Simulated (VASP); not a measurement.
# CuAu: phonons from a supercell, part 2 of 4

Aim: the phonon dispersion and thermal properties of CuAu. The start is a cell from a database of measured crystal structures.

VASP 6.6.1; LDA; plane waves and PAW (Au, Cu).

So far. Step 2 (Relax the host): An edge changed by 5 % against the database cell. In a metal the coarse mesh may share the blame. Step 3 (Relax the host again, on a new basis): The start already met the threshold, so nothing moved. The relaxed cell has a = 2.805, c = 3.506 Å (conventional setting).

The database entry behind the starting cell is an old determination (1936), so it need not match the best structure at ambient conditions.

## (4) Tight relaxation

Force constants are second derivatives, so residual forces and stress must first be far smaller than in an ordinary relaxation. Mesh or cutoff differ from the step before, as the input shows, which can move the cell too.

The input, INCAR:

```
SYSTEM = CuAu
PREC = Accurate
ENCUT = 360
EDIFF = 1E-08
NELM = 120
ISMEAR = 1
SIGMA = 0.2
LREAL = .FALSE.
ALGO = Fast
GGA = CA
NBANDS = 17
LASPH = .TRUE.
LORBIT = 11
LWAVE = .FALSE.
LCHARG = .FALSE.
KPAR = 4
IBRION = 1
NSW = 30
ISIF = 3
EDIFFG = -0.002
POTIM = 0.4
```

The input, POSCAR:

```
CuAu
1.0
    2.8051392089      0.0000000000      0.0000000000
    0.0000000000      2.8051392089      0.0000000000
    0.0000000000      0.0000000000      3.5059143778
Au Cu
1 1
Direct
    0.0000000000      0.0000000000      0.0000000000
    0.5000000000      0.5000000000      0.5000000000
```

The input, KPOINTS:

```
Automatic mesh
0
Gamma
12 12 9
0 0 0
```

PAW data sets: Au and Cu (LDA family, release 64).

On the command line:

```sh
> mpirun -np 4 vasp_std
```

What it wrote:

```text
[... set-up lines as in an earlier step ...]
 entering main loop
       N       E                     dE             d eps       ncg     rms          rms(c)
DAV:   1     0.926308034051E+02    0.92631E+02   -0.88879E+03  5433   0.141E+03
DAV:   2    -0.763360170925E+01   -0.10026E+03   -0.94419E+02  4868   0.250E+02
DAV:   3    -0.103740021896E+02   -0.27404E+01   -0.27096E+01  5864   0.522E+01
DAV:   4    -0.104100601124E+02   -0.36058E-01   -0.36042E-01  5958   0.477E+00
DAV:   5    -0.104110217613E+02   -0.96165E-03   -0.96162E-03  6713   0.821E-01    0.132E+01
RMM:   6    -0.975460688158E+01    0.65641E+00   -0.52206E+00  4782   0.390E+01    0.619E+00
RMM:   7    -0.937451291991E+01    0.38009E+00   -0.22134E+00  4873   0.227E+01    0.623E+00
RMM:   8    -0.927607802449E+01    0.98435E-01   -0.25250E-01  4899   0.693E+00    0.255E+00
RMM:   9    -0.928299372046E+01   -0.69157E-02   -0.79077E-02  4820   0.525E+00    0.109E+00
RMM:  10    -0.926949064434E+01    0.13503E-01   -0.63657E-02  4980   0.372E+00    0.291E-01
RMM:  11    -0.926969049133E+01   -0.19985E-03   -0.92231E-03  5008   0.994E-01    0.194E-01
RMM:  12    -0.926978026867E+01   -0.89777E-04   -0.15913E-03  5417   0.387E-01    0.136E-01
RMM:  13    -0.926955788718E+01    0.22238E-03   -0.45793E-04  4973   0.333E-01    0.620E-02
RMM:  14    -0.926953948994E+01    0.18397E-04   -0.18282E-04  5342   0.133E-01    0.646E-03
RMM:  15    -0.926954211451E+01   -0.26246E-05   -0.30735E-05  5332   0.538E-02    0.720E-03
RMM:  16    -0.926954227743E+01   -0.16293E-06   -0.58083E-06  5603   0.220E-02    0.120E-02
RMM:  17    -0.926954223831E+01    0.39121E-07   -0.16364E-06  5090   0.115E-02    0.107E-02
RMM:  18    -0.926954197949E+01    0.25882E-06   -0.41989E-07  4938   0.957E-03    0.317E-03
RMM:  19    -0.926954197340E+01    0.60950E-08   -0.18875E-07  5010   0.347E-03    0.125E-03
RMM:  20    -0.926954197490E+01   -0.14979E-08   -0.31669E-08  3688   0.194E-03
   1 F= -.92695420E+01 E0= -.92688041E+01  d E =-.926954E+01
 BRION: g(F)=  0.000E+00 g(S)=  0.620E-05
 bond charge predicted
       N       E                     dE             d eps       ncg     rms          rms(c)
DAV:   1    -0.926965296306E+01   -0.11099E-03   -0.15993E-03  5941   0.802E-01    0.801E-02
RMM:   2    -0.926958618801E+01    0.66775E-04   -0.44293E-04  4819   0.346E-01    0.548E-02
RMM:   3    -0.926955104231E+01    0.35146E-04   -0.15117E-04  4828   0.194E-01    0.336E-02
RMM:   4    -0.926954457007E+01    0.64722E-05   -0.23567E-05  4931   0.618E-02    0.129E-02
RMM:   5    -0.926954427557E+01    0.29450E-06   -0.49220E-06  4838   0.372E-02    0.971E-03
RMM:   6    -0.926954388458E+01    0.39099E-06   -0.54169E-06  5058   0.335E-02    0.425E-03
RMM:   7    -0.926954370447E+01    0.18011E-06   -0.10098E-06  4938   0.147E-02    0.161E-03
RMM:   8    -0.926954373807E+01   -0.33601E-07   -0.34791E-07  4644   0.461E-03    0.229E-03
RMM:   9    -0.926954375357E+01   -0.15501E-07   -0.40719E-08  3989   0.252E-03    0.221E-03
RMM:  10    -0.926954377621E+01   -0.22638E-07   -0.19279E-08  3463   0.191E-03    0.261E-03
RMM:  11    -0.926954377489E+01    0.13260E-08   -0.75201E-09  3021   0.894E-04
   2 F= -.92695438E+01 E0= -.92688072E+01  d E =-.179999E-05
[... from here on, the cycles between the ionic steps are left out ...]
   3 F= -.92695444E+01 E0= -.92688064E+01  d E =-.662197E-06
   4 F= -.92695455E+01 E0= -.92688073E+01  d E =-.109122E-05
   5 F= -.92695461E+01 E0= -.92688076E+01  d E =-.619225E-06
   6 F= -.92695465E+01 E0= -.92688078E+01  d E =-.341878E-06
   7 F= -.92695476E+01 E0= -.92688082E+01  d E =-.113935E-05
   8 F= -.92695478E+01 E0= -.92688084E+01  d E =-.156155E-06
   9 F= -.92695479E+01 E0= -.92688083E+01  d E =-.808527E-07
  10 F= -.92695478E+01 E0= -.92688081E+01  d E =0.422569E-07
  11 F= -.92695480E+01 E0= -.92688083E+01  d E =-.188145E-06
  12 F= -.92695484E+01 E0= -.92688083E+01  d E =-.420578E-06
  13 F= -.92695486E+01 E0= -.92688084E+01  d E =-.150732E-06
  14 F= -.92695489E+01 E0= -.92688085E+01  d E =-.334710E-06
  15 F= -.92695487E+01 E0= -.92688084E+01  d E =0.226953E-06
  16 F= -.92695478E+01 E0= -.92688080E+01  d E =0.845734E-06
  17 F= -.92695485E+01 E0= -.92688083E+01  d E =-.680980E-06
  18 F= -.92695489E+01 E0= -.92688083E+01  d E =-.339520E-06
  19 F= -.92695490E+01 E0= -.92688084E+01  d E =-.172196E-06
  20 F= -.92695494E+01 E0= -.92688084E+01  d E =-.341589E-06
  21 F= -.92695497E+01 E0= -.92688084E+01  d E =-.270983E-06
  22 F= -.92695500E+01 E0= -.92688084E+01  d E =-.320113E-06
  23 F= -.92695503E+01 E0= -.92688084E+01  d E =-.281544E-06
  24 F= -.92695518E+01 E0= -.92688061E+01  d E =-.150683E-05
  25 F= -.92695543E+01 E0= -.92688017E+01  d E =-.250720E-05
  26 F= -.92690220E+01 E0= -.92680759E+01  d E =0.532238E-03
  27 F= -.92695520E+01 E0= -.92687920E+01  d E =-.530013E-03
  28 F= -.92695533E+01 E0= -.92688049E+01  d E =-.128583E-05
 BRION: g(F)=  0.211E-62 g(S)=  0.988E-05 retain N=  1 mean eig= 0.80
 eig:   0.798
 bond charge predicted
       N       E                     dE             d eps       ncg     rms          rms(c)
DAV:   1    -0.926965294054E+01   -0.99610E-04   -0.43056E-03  5467   0.588E-01    0.652E-02
RMM:   2    -0.926958115650E+01    0.71784E-04   -0.89302E-05  4938   0.141E-01    0.363E-02
RMM:   3    -0.926957003150E+01    0.11125E-04   -0.59583E-05  4976   0.116E-01    0.355E-02
RMM:   4    -0.926955448931E+01    0.15542E-04   -0.26132E-05  4997   0.744E-02    0.888E-03
RMM:   5    -0.926955414564E+01    0.34367E-06   -0.80082E-06  5043   0.263E-02    0.498E-03
RMM:   6    -0.926955428841E+01   -0.14277E-06   -0.25019E-06  4853   0.232E-02    0.299E-03
RMM:   7    -0.926955421575E+01    0.72661E-07   -0.72175E-07  5039   0.119E-02    0.301E-04
 num prob RMM:   8    -0.926955424200E+01   -0.26246E-07   -0.25214E-07  4321   0.382E-03    0.493E-04
RMM:   9    -0.926955424310E+01   -0.11050E-08   -0.33373E-08  3753   0.255E-03
  29 F= -.92695542E+01 E0= -.92688005E+01  d E =-.916097E-06
 BRION: g(F)=  0.247E-61 g(S)=  0.547E-07 retain N=  1 mean eig= 0.91
 eig:   0.909
 reached required accuracy - stopping structural energy minimisation
```

It took 68 s on 4 MPI ranks of Intel Xeon 6975P-C (Granite Rapids), shared host; peak memory 0.66 GiB.

OUTCAR, selected parts (step 4):

```text
The static configuration has the point symmetry D_4h.

 Found    140 irreducible k-points:

   ENCUT  =  360.0 eV  26.46 Ry    5.14 a.u.   4.34  4.34  5.42*2*pi/ulx,y,z

   NELECT =      22.0000    total number of electrons

 E-fermi :   9.2657

 k-point     1 :       0.0000    0.0000    0.0000
  band No.  band energies     occupation
    ...
      7       6.4033      2.00000
      8       7.1250      2.00000
      9       7.5548      2.00000
     10       7.7873      2.00000
     11       7.7873      2.00000
     12      12.1308     -0.00000
     13      18.8355      0.00000
     14      18.8355      0.00000
     15      18.8478      0.00000
     16      26.1660      0.00000
    ...

 k-point     2 :       0.0833    0.0000    0.0000
  band No.  band energies     occupation
    ...
      7       6.4271      2.00000
      8       7.1092      2.00000
      9       7.4670      2.00000
     10       7.5465      2.00000
     11       7.7466      2.00000
     12      12.5838     -0.00000
     13      17.5460      0.00000
     14      19.1293      0.00000
     15      19.1667      0.00000
     16      25.9321      0.00000
    ...

  Total       -0.0011655     -0.0011655     -0.0003457      0.0000000      0.0000000     -0.0000000
  in kB       -0.0676683     -0.0676683     -0.0200730      0.0000000      0.0000000     -0.0000000
  external PRESSURE =      -0.0518032 kB  Pullay stress =       0.0000000 kB

  energy-cutoff  :      360.00
  volume of cell :       27.60
      direct lattice vectors                 reciprocal lattice vectors
     2.809394446 -0.000000000  0.000000000     0.355948593  0.000000000  0.000000000
    -0.000000000  2.809394446 -0.000000000    -0.000000000  0.355948593  0.000000000
    -0.000000000 -0.000000000  3.496293345    -0.000000000  0.000000000  0.286017191

 POSITION                                       TOTAL-FORCE (eV/Angst)
 -----------------------------------------------------------------------------------
     -0.00000     -0.00000     -0.00000        -0.000000     -0.000000      0.000000
      1.40470      1.40470      1.74815         0.000000      0.000000      0.000000
 -----------------------------------------------------------------------------------
    total drift:                                0.000000     -0.000000     -0.000000

  FREE ENERGIE OF THE ION-ELECTRON SYSTEM (eV)
  ---------------------------------------------------
  free  energy   TOTEN  =        -9.2695542431 eV

  energy  without entropy=       -9.2672928968  energy(sigma->0) =       -9.26880046

 total charge
# of ion       s       p       d       tot
------------------------------------------
    1        0.628   0.458   8.707   9.793
    2        0.404   0.364   9.229   9.998
--------------------------------------------------
tot          1.032   0.822  17.936  19.790

[... 7 parts as in an earlier step ...]

[... 5 further parts left out ...]
```

CONTCAR:

```
CuAu
   1.00000000000000
     2.8093944457731510   -0.0000000000000000    0.0000000000000001
    -0.0000000000000000    2.8093944457731510   -0.0000000000000000
    -0.0000000000000001   -0.0000000000000005    3.4962933449972433
  Au              Cu
     1     1
Direct
    -0.0000000000000000   -0.0000000000000000   -0.0000000000000000
     0.5000000000000000    0.5000000000000000    0.5000000000000000
```

Relaxation path (22 of 29):

```tsv
step	energy less that of the first step (eV)	largest force (eV/Å)	pressure (GPa)	volume (Å³)
1	0.0000	0.0000	0.06	27.59
2	0.0000	0.0000	-0.16	27.60
4	0.0000	0.0000	0.00	27.59
5	0.0000	0.0000	0.03	27.60
6	0.0000	0.0000	0.02	27.60
8	0.0000	0.0000	-0.07	27.60
9	0.0000	0.0000	-0.03	27.60
10	0.0000	0.0000	-0.06	27.60
12	0.0000	0.0000	0.01	27.60
13	0.0000	0.0000	-0.03	27.60
14	0.0000	0.0000	-0.08	27.60
16	0.0000	0.0000	0.01	27.60
17	0.0000	0.0000	0.00	27.60
18	0.0000	0.0000	0.03	27.60
20	0.0000	0.0000	0.02	27.60
21	0.0000	0.0000	0.00	27.60
22	0.0000	0.0000	-0.01	27.60
24	0.0000	0.0000	-0.06	27.60
25	0.0000	0.0000	-0.06	27.60
26	0.0005	0.0000	0.78	27.48
28	0.0000	0.0000	-0.08	27.60
29	0.0000	0.0000	-0.01	27.60
```

```tsv
conventional cell, symmetrised	before	after	change
a (Å)	2.805	2.809	+0.2 %
b (Å)	2.805	2.809	+0.2 %
c (Å)	3.506	3.496	-0.3 %
volume (Å³/atom)	13.79	13.80	+0.0 %
```

The relaxed structure:

```cif
data_structure
_symmetry_space_group_name_H-M 'P 1'
_symmetry_Int_Tables_number 1
_cell_length_a 2.8094
_cell_length_b 2.8094
_cell_length_c 3.4963
_cell_angle_alpha 90.000
_cell_angle_beta 90.000
_cell_angle_gamma 90.000
_cell_volume 27.60
loop_
_atom_site_label
_atom_site_type_symbol
_atom_site_fract_x
_atom_site_fract_y
_atom_site_fract_z
_atom_site_occupancy
Au1 Au 0.00000 0.00000 0.00000 1
Cu2 Cu 0.50000 0.50000 0.50000 1
```

This step gave:

```yaml
electronic_cycles: 223
free_energy_toten: -9.270 eV
energy_at_zero_smearing: -9.269 eV
fermi_energy: 9.266 eV
pressure: -0.005180 GPa
```

The run ended after 29 ionic steps, 0.000 eV below its first step, once forces and stress met EDIFFG = -0.002.

[end of part 2 of 4]

[Lines on the potential files, build, host, timing and source positions are cut from VASP's logs without a mark.]

[Logs are printed without paths, hosts, clocks, repeated set-up lines and the standing remarks that a program may print on its own settings, such as how far it seeks lower states.]

[Hosts, paths, dates, database ids (printed as entryN), source tags and the programs' standing remarks are cut or masked in the printed files.]

[Runs that stopped without an error message from VASP are left out.]
